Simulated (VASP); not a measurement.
Set up this calculation in VASP 6.6.1, as the native input.

- Task: single point
- Functional: LDA
- Potentials or basis: VASP PAW LDA potentials, release 64 (Zr_sv, Rh_pv)
- Cutoff: 520 eV
- k mesh: 3 × 2 × 3
- Occupations: fermi-dirac, width 0.05 eV
- Spin: no spin polarisation
- Dipole correction: no
- Further INCAR settings: LREAL = Auto; ALGO = Fast; EDIFF = 1e-07; NBANDS = 121

The structure of ZrRh4 (a cell with a defect) lies in POSCAR:

```
ZrRh4
1.0
   -3.9233079100      0.0000000000     -3.9233079100
    0.0000000000     -7.8466158200      0.0000000000
   -3.9233079100      0.0000000000      3.9233079100
Zr Rh
3 12
Direct
    0.4276549148      0.9999862361      0.4278583146
    0.9901054159      0.4999860972      0.9903195210
    0.5064182969      0.4999849502      0.5066349508
    0.7549154892      0.7569000390      0.2459934148
    0.2457810939      0.7569018232      0.7551313784
    0.9627120778      0.9999861087      0.5356808485
    0.5354760468      0.9999866184      0.9629163697
    0.7536032037      0.7529656040      0.7538134854
    0.2435661263      0.7349075005      0.2437848193
    0.7549156166      0.2430713907      0.2459930324
    0.2457809665      0.2430696065      0.7551315059
    0.0001772739      0.4999845679      0.5025342021
    0.5023176756      0.4999840581      0.0003935455
    0.7536048604      0.2470060806      0.7538136129
    0.2435647244      0.2650639292      0.2437841821
```

The input as run:

INCAR

```
ALGO     = Fast           # electronic algorithm
EDIFF    = 1E-7           # SCF threshold, eV
ENCUT    = 520            # plane-wave cutoff, eV
GGA      = CA             # functional
ISIF     = 2              # what is computed and relaxed
ISMEAR   = -1             # smearing method
LASPH    = True           # aspherical terms in the spheres
LCHARG   = True           # write CHGCAR
LELF     = True           # ELF
LREAL    = Auto         
LVHAR    = True         
LWAVE    = False          # write WAVECAR
NBANDS   = 121            # bands
NELM     = 100            # most SCF steps
PREC     = Accurate       # precision mode
SIGMA    = 0.05           # smearing width, eV
```

KPOINTS

```
k-points
0
Gamma
  3 2 3
```

Potentials or basis: VASP PAW LDA potentials, release 64 (Zr_sv, Rh_pv).

Run with:

```sh
$ cat potpaw_LDA.64/Zr_sv/POTCAR potpaw_LDA.64/Rh_pv/POTCAR > POTCAR
$ mpirun -np 1 vasp_std > vasp.out
```

Results of the run:

| Property | Result |
| --- | --- |
| Pressure | -11.4 GPa |
| Largest force | 1.543 eV/Å |
| Band gap on the k mesh | none (metal or under the smearing width) |

Caveat: the k mesh is coarse (spacing up to 0.40 Å⁻¹), so the values aren't converged.

Run time: 8.6 min on 1 thread of AMD EPYC 9R45 96-Core Processor (Zen 5), on a shared host, peak memory 0.33 GiB.
